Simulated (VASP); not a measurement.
# Sr2CuO3 (Immm) in VASP: single point with PBEsol

Aim: the single point of Sr2CuO3 with PBEsol.

All numbers are computed with VASP 6.6.1; they aren't measurements. Logs are shortened: lines on timing, memory, paths and dates and some standing lists are left out, and cuts for length are marked.

## Step 1: Starting point

The structure is orthorhombic, space group Immm (No. 71). The conventional cell has a = 3.499 Å, b = 3.914 Å, c = 12.709 Å, α = 90.00°, β = 90.00°, γ = 90.00°. Sr (site symmetry mm2) has 7 O at 2.52 to 2.63 Å as nearest neighbours. Cu (site symmetry mmm) is surrounded by 4 O at 1.96 Å. O (site symmetry mm2) is surrounded by 1 Cu at 1.96 Å. O (site symmetry mmm) is surrounded by 2 Cu at 1.96 Å.

## Step 2: Single point, PBEsol

INCAR reads:

```
PREC = Accurate
ENCUT = 520
EDIFF = 1E-6
ISMEAR = 0
SIGMA = 0.02
LREAL = False
LASPH = True
NELM = 100
ALGO = Normal
ISIF = 2
LWAVE = False
LCHARG = False
GGA = PS
NBANDS = 61
ISYM = 0
```

KPOINTS reads:

```
Automatic mesh
0
Gamma
  8 4 4
```

POSCAR reads:

```
Sr2CuO3
1.0
    3.4990000000      0.0000000000      0.0000000000
    0.0000000000      7.8280000000      0.0000000000
    1.7495000000      1.9570000000      6.3545000000
Sr Cu O
4 2 6
Direct
    0.3524000000      0.4262000000      0.2952000000
    0.3524000000      0.9262000000      0.2952000000
    0.6476000000      0.0738000000      0.7048000000
    0.6476000000      0.5738000000      0.7048000000
    0.0000000000      0.2500000000      0.0000000000
    0.0000000000      0.7500000000      0.0000000000
    0.1540000000      0.3270000000      0.6920000000
    0.1540000000      0.8270000000      0.6920000000
    0.8460000000      0.1730000000      0.3080000000
    0.8460000000      0.6730000000      0.3080000000
    0.0000000000      0.0000000000      0.0000000000
    0.0000000000      0.5000000000      0.0000000000
```

Potentials or basis: VASP PAW PBE potentials, release 64 (Sr_sv, Cu, O).

The run is started by

```sh
> cat potpaw_PBE.64/Sr_sv/POTCAR potpaw_PBE.64/Cu/POTCAR potpaw_PBE.64/O/POTCAR > POTCAR
> mpirun -np 1 vasp_std > vasp.out
```

OUTCAR:

```text
PREC = Accurate
   ENCUT = 520
   EDIFF = 1E-6
   ISMEAR = 0
   LREAL = False
   LASPH = True
   NELM = 100
   ISIF = 2
   GGA = PS
   ISYM = 0

 ion  position               nearest neighbor table
   1  0.352  0.426  0.295-   7 2.52  12 2.57  12 2.57  10 2.63   9 2.63   9 2.63  10 2.63   6 3.23
                             6 3.23   5 3.23   5 3.23   4 3.70   4 3.70   3 3.70   3 3.70   4 3.75
   2  0.352  0.926  0.295-   8 2.52  11 2.57  11 2.57  10 2.63   9 2.63   9 2.63  10 2.63   5 3.23
                             5 3.23   6 3.23   6 3.23   3 3.70   3 3.70   4 3.70   4 3.70   3 3.75
   3  0.648  0.074  0.705-   9 2.52  11 2.57  11 2.57   8 2.63   7 2.63   8 2.63   7 2.63   6 3.23
                             6 3.23   5 3.23   5 3.23   2 3.70   2 3.70   1 3.70   1 3.70   2 3.75
   4  0.648  0.574  0.705-  10 2.52  12 2.57  12 2.57   8 2.63   7 2.63   8 2.63   7 2.63   5 3.23
                             5 3.23   6 3.23   6 3.23   1 3.70   1 3.70   2 3.70   2 3.70   1 3.75
   5  0.000  0.250  0.000-  11 1.96  12 1.96   7 1.96   9 1.96   4 3.23   2 3.23   4 3.23   2 3.23
                             1 3.23   3 3.23   3 3.23   1 3.23
   6  0.000  0.750  0.000-  11 1.96  12 1.96   8 1.96  10 1.96   3 3.23   1 3.23   3 3.23   1 3.23
                             4 3.23   2 3.23   2 3.23   4 3.23
   7  0.154  0.327  0.692-   5 1.96   1 2.52   4 2.63   3 2.63   3 2.63   4 2.63
   8  0.154  0.827  0.692-   6 1.96   2 2.52   4 2.63   3 2.63   3 2.63   4 2.63
   9  0.846  0.173  0.308-   5 1.96   3 2.52   1 2.63   2 2.63   1 2.63   2 2.63
  10  0.846  0.673  0.308-   6 1.96   4 2.52   1 2.63   2 2.63   1 2.63   2 2.63
  11  0.000  0.000  0.000-   5 1.96   6 1.96   3 2.57   2 2.57   3 2.57   2 2.57
  12  0.000  0.500  0.000-   5 1.96   6 1.96   4 2.57   1 2.57   4 2.57   1 2.57

IMPORTANT INFORMATION: All symmetrisations will be switched off!
NOSYMM: (Re-)initialisation of all symmetry stuff for point group C_1.

----------------------------------------------------------------------------------------

                                     Primitive cell

  volume of cell :     174.0508

  direct lattice vectors                    reciprocal lattice vectors
     3.499000000  0.000000000  0.000000000     0.285795942  0.000000000 -0.078684397
     0.000000000  7.828000000  0.000000000     0.000000000  0.127746551 -0.039342198
     1.749500000  1.957000000  6.354500000     0.000000000  0.000000000  0.157368794

  length of vectors
     3.499000000  7.828000000  6.875337774     0.296429679  0.133667460  0.157368794

  position of ions in fractional coordinates (direct lattice)
     0.352400000  0.426200000  0.295200000
     0.352400000  0.926200000  0.295200000
     0.647600000  0.073800000  0.704800000
     0.647600000  0.573800000  0.704800000
     0.000000000  0.250000000  0.000000000
     0.000000000  0.750000000  0.000000000
     0.154000000  0.327000000  0.692000000
     0.154000000  0.827000000  0.692000000
     0.846000000  0.173000000  0.308000000
     0.846000000  0.673000000  0.308000000
     0.000000000  0.000000000  0.000000000
     0.000000000  0.500000000  0.000000000

  ion indices of the primitive-cell ions
   primitive index   ion index
                 1           1
                 2           2
                 3           3
                 4           4
                 5           5
                 6           6
                 7           7
                 8           8
                 9           9
                10          10
                11          11
                12          12

----------------------------------------------------------------------------------------

 KPOINTS: Automatic mesh

Automatic generation of k-mesh.
 Grid dimensions read from file:
 generate k-points for:    8    4    4

 Generating k-lattice:

  Cartesian coordinates                     Fractional coordinates (reciprocal lattice)
     0.035724493  0.000000000 -0.009835550     0.125000000  0.000000000 -0.000000000
     0.000000000  0.031936638 -0.009835550     0.000000000  0.250000000  0.000000000
     0.000000000  0.000000000  0.039342198     0.000000000  0.000000000  0.250000000

  Length of vectors
     0.037053710  0.033416865  0.039342198

  Shift w.r.t. Gamma in fractional coordinates (k-lattice)
     0.000000000  0.000000000  0.000000000

 -----------------------------------------------------------------------------
|                                                                             |
|           W    W    AA    RRRRR   N    N  II  N    N   GGGG   !!!           |
|           W    W   A  A   R    R  NN   N  II  NN   N  G    G  !!!           |
|           W    W  A    A  R    R  N N  N  II  N N  N  G       !!!           |
|           W WW W  AAAAAA  RRRRR   N  N N  II  N  N N  G  GGG   !            |
|           WW  WW  A    A  R   R   N   NN  II  N   NN  G    G                |
|           W    W  A    A  R    R  N    N  II  N    N   GGGG   !!!           |
|                                                                             |
|     Your reciprocal lattice and k-lattice belong to different lattice       |
|     classes:                                                                |
|                                                                             |
|        The reciprocal lattice is base-centered monoclinic,                  |
|        whereas your k-lattice is triclinic.                                 |
|                                                                             |
|     Results are often still useful ...                                      |
|                                                                             |
 -----------------------------------------------------------------------------

 WARNING: IBZKPT: internal override: KBLOWUP is changed to .FALSE.
      ... skipping the blow-up phase ...

 Subroutine IBZKPT returns following result:
 ===========================================

 Found     68 irreducible k-points:

 Following reciprocal coordinates:
            Coordinates               Weight
  0.000000  0.000000  0.000000      1.000000
  0.125000  0.000000  0.000000      2.000000
  0.250000  0.000000  0.000000      2.000000
  0.375000  0.000000  0.000000      2.000000
  0.500000  0.000000  0.000000      1.000000
  0.000000  0.250000 -0.000000      2.000000
[... 16 lines left out ...]
  0.500000  0.000000  0.250000      2.000000
 -0.375000  0.000000  0.250000      2.000000
 [... further k-points ...]
   k-points           NKPTS =     68   k-points in BZ     NKDIM =     68   number of bands    NBANDS=     61
   number of dos      NEDOS =    301   number of ions     NIONS =     12
   total plane-waves  NPLWV =  90720
   dimension x,y,z NGX =    28 NGY =   60 NGZ =   54
   dimension x,y,z NGXF=    56 NGYF=  120 NGZF=  108
   ions per type =               4   2   6
   NGX,Y,Z   is equivalent  to a cutoff of  13.30, 12.74, 13.06 a.u.
   NGXF,Y,Z  is equivalent  to a cutoff of  26.61, 25.48, 26.11 a.u.
 SYSTEM =  unknown system
   PREC   = accura    normal or accurate (medium, high low for compatibility)
   ISTART =      0    job   : 0-new  1-cont  2-samecut
   ICHARG =      2    charge: 1-file 2-atom 10-const
   ISPIN  =      1    spin polarized calculation?
   LNONCOLLINEAR =      F non collinear calculations
   LSORBIT =      F    spin-orbit coupling
   LASPH  =      T    aspherical Exc in radial PAW
   ENCUT  =  520.0 eV  38.22 Ry    6.18 a.u.   6.51 14.55 12.78*2*pi/ulx,y,z
   NELM   =    100;   NELMIN=  2; NELMDL= -5     # of ELM steps
   EDIFF  = 0.1E-05   stopping-criterion for ELM
   LREAL  =      F    real-space projection
   EDIFFG = 0.1E-04   stopping-criterion for IOM
   NSW    =      0    number of steps for IOM
   IBRION =     -1    ionic relax: 0-MD 1-quasi-New 2-CG
   NFREE  =      0    steps in history (QN), initial steepest desc. (CG)
   ISIF   =      2    stress and relaxation
   ISYM   =      0    0-nonsym 1-usesym 2-fastsym
   POTIM  = 0.5000    time-step for ionic-motion
   TEBEG  =    0.0;   TEEND  =   0.0 temperature during run
   PSTRESS=    0.0 pullay stress
   NELECT =      98.0000    total number of electrons
   NUPDOWN=      -1.0000    fix difference up-down
   EMIN   =  10.00;   EMAX   =-10.00  energy-range for DOS
   EFERMI =   0.00;   METHOD = LEGACY
   ISMEAR =     0;   SIGMA  =   0.02  broadening in eV -4-tet -1-fermi 0-gaus
   EFERMI_NEDOS =   21; number of points for ismear=-14 and -15
   IALGO  =     38    algorithm
   IMIX   =      4    mixing-type and parameters
     AMIX     =   0.40;   BMIX     =  1.00
     AMIX_MAG =   1.60;   BMIX_MAG =  1.00
  volume/ion in A,a.u.               =      14.50        97.88
  Fermi-wavevector in a.u.,A,eV,Ry     =   1.351838  2.554604 24.864202  1.827467
  Thomas-Fermi vector in A             =   2.479227
   LORBIT       =      0    0 simple, 1 ext, 2 COOP (PROOUT), +10 PAW based schemes
   GGA     = PS    functional components
   LHFCALC =     F    Hartree Fock is set to
   AEXX    =    0.0000 exact exchange contribution
   IVDW    =     0    specifies the selected vdW correction
   LEPSILON=     F    determine dielectric tensor
   LRPA    =     F    only Hartree local field effects (RPA)
 non-spin polarized calculation
 Gauss-broadening in eV      SIGMA  =   0.02
  energy-cutoff  :      520.00
  volume of cell :      174.05
 maximum number of plane-waves:      4716
 NGX is ok and might be reduce to    28
   NGX = 13   NGY = 29   NGZ = 25

 number of electron      98.0000016 magnetization

 Free energy of the ion-electron system (eV)
  ---------------------------------------------------
  ext. energy  EPLUGINS =         0.00000000
  ---------------------------------------------------
  free energy    TOTEN  =       -72.97643891 eV

  energy without entropy =      -72.97403325  energy(sigma->0) =      -72.97523608

 E-fermi :   3.7553     XC(G=0): -10.7938

 val. band max:        3.7542333501   @ k =   0.3750   0.5000   0.2500
 cond. band min:       3.7582146566   @ k =   0.0000   0.5000   0.5000
 fundamental gap:      0.0039813066
 Fermi energy:         3.7553376432

 k-point     1 :       0.0000    0.0000    0.0000
  band No.  band energies     occupation
      1     -30.0029      2.00000
      2     -29.9396      2.00000
      3     -29.9202      2.00000
      4     -29.9043      2.00000
      5     -14.6689      2.00000
      6     -14.5694      2.00000
[... 53 lines left out ...]
     60       9.6849      0.00000
     61      10.0230      0.00000

 k-point     2 :       0.1250    0.0000    0.0000
  band No.  band energies     occupation
      1     -29.9887      2.00000
      2     -29.9296      2.00000
      3     -29.9107      2.00000
      4     -29.8976      2.00000
      5     -14.6655      2.00000
      6     -14.5239      2.00000
[... 53 lines left out ...]
     60       9.7615      0.00000
     61      10.1121      0.00000

 k-point     3 :       0.2500    0.0000    0.0000
  band No.  band energies     occupation
      1     -29.9526      2.00000
      2     -29.9052      2.00000
      3     -29.8877      2.00000
      4     -29.8828      2.00000
      5     -14.7573      2.00000
      6     -14.4247      2.00000
[... 1333 lines left out ...]
     60      10.2549      0.00000
     61      10.7354      0.00000

 k-point    24 :      -0.3750    0.0000    0.2500
  band No.  band energies     occupation
      1     -29.9003      2.00000
      2     -29.8838      2.00000
      3     -29.8807      2.00000
      4     -29.8646      2.00000
      5     -15.0204      2.00000
      6     -14.3821      2.00000
[... 53 lines left out ...]
     60      10.4218      0.00000
     61      10.5674      0.00000

 [... further k-points ...]
[... 5 lines left out ...]
  --------------------------------------------------------------------------------------
  -------------------------------------------------------------------------------------
  Total       -1.1549402     -1.4807825     -3.4022998      0.0002241      0.0005515      0.0021470
  in kB      -10.6314853    -13.6309374    -31.3189372      0.0020628      0.0050768      0.0197639
  external PRESSURE =     -18.5271200 kB  Pullay stress =       0.0000000 kB

 VOLUME and BASIS-vectors are now :
 -----------------------------------------------------------------------------
  energy-cutoff  :      520.00
  volume of cell :      174.05
      direct lattice vectors                 reciprocal lattice vectors
     3.499000000  0.000000000  0.000000000     0.285795942  0.000000000 -0.078684397
     0.000000000  7.828000000  0.000000000     0.000000000  0.127746551 -0.039342198
     1.749500000  1.957000000  6.354500000     0.000000000  0.000000000  0.157368794

 POSITION                                       TOTAL-FORCE (eV/Angst)
 -----------------------------------------------------------------------------------
      1.74950      3.91400      1.87585        -0.000415      0.000920     -0.166349
      1.74950      7.82800      1.87585        -0.000417     -0.000943     -0.165907
      3.49900      1.95700      4.47865         0.000415     -0.000923      0.166347
      3.49900      5.87100      4.47865         0.000417      0.000939      0.165912
      0.00000      1.95700      0.00000        -0.000000     -0.000000     -0.000000
      0.00000      5.87100      0.00000        -0.000001     -0.000008     -0.000001
      1.74950      3.91400      4.39731         0.000885      0.000285     -0.014644
      1.74950      7.82800      4.39731         0.000879     -0.000005     -0.014551
      3.49900      1.95700      1.95719        -0.000884     -0.000280      0.014644
      3.49900      5.87100      1.95719        -0.000879      0.000002      0.014552
      0.00000      0.00000      0.00000         0.000001      0.000555      0.000058
      0.00000      3.91400      0.00000        -0.000001     -0.000541     -0.000060
 -----------------------------------------------------------------------------------
    total drift:                                0.000001      0.000012      0.000001

  FREE ENERGIE OF THE ION-ELECTRON SYSTEM (eV)
  ---------------------------------------------------
  free  energy   TOTEN  =       -72.9764389105 eV

  energy  without entropy=      -72.9740332461  energy(sigma->0) =      -72.97523608
```

It took 14 min on 1 thread of Intel Xeon 6975P-C (Granite Rapids), shared host; peak memory 0.68 GiB.

Results:

* Free energy: -72.9764 eV
* Pressure: -1.9 GPa
* Largest force: 0.166 eV/Å
* Band gap on the k mesh: none (metal or under the smearing width)

Forces in eV/Å, atoms in the order of the input:
```
Sr   0.000  0.001 -0.166
Sr   0.000 -0.001 -0.166
Sr   0.000 -0.001  0.166
Sr   0.000  0.001  0.166
Cu   0.000  0.000  0.000
Cu   0.000  0.000  0.000
O    0.001  0.000 -0.015
O    0.001  0.000 -0.015
O   -0.001  0.000  0.015
O   -0.001  0.000  0.015
O    0.000  0.001  0.000
O    0.000 -0.001  0.000
```

Caveat: the PAW data sets were made with another functional, which shifts forces and pressure a little; the run has no spin polarisation; semilocal functionals often make such compounds metallic where correlation or magnetic order opens a gap, which also shifts bond lengths. With open d or f shells a metallic result of PBEsol can be an artefact of self-interaction; +U or a hybrid may open a gap.
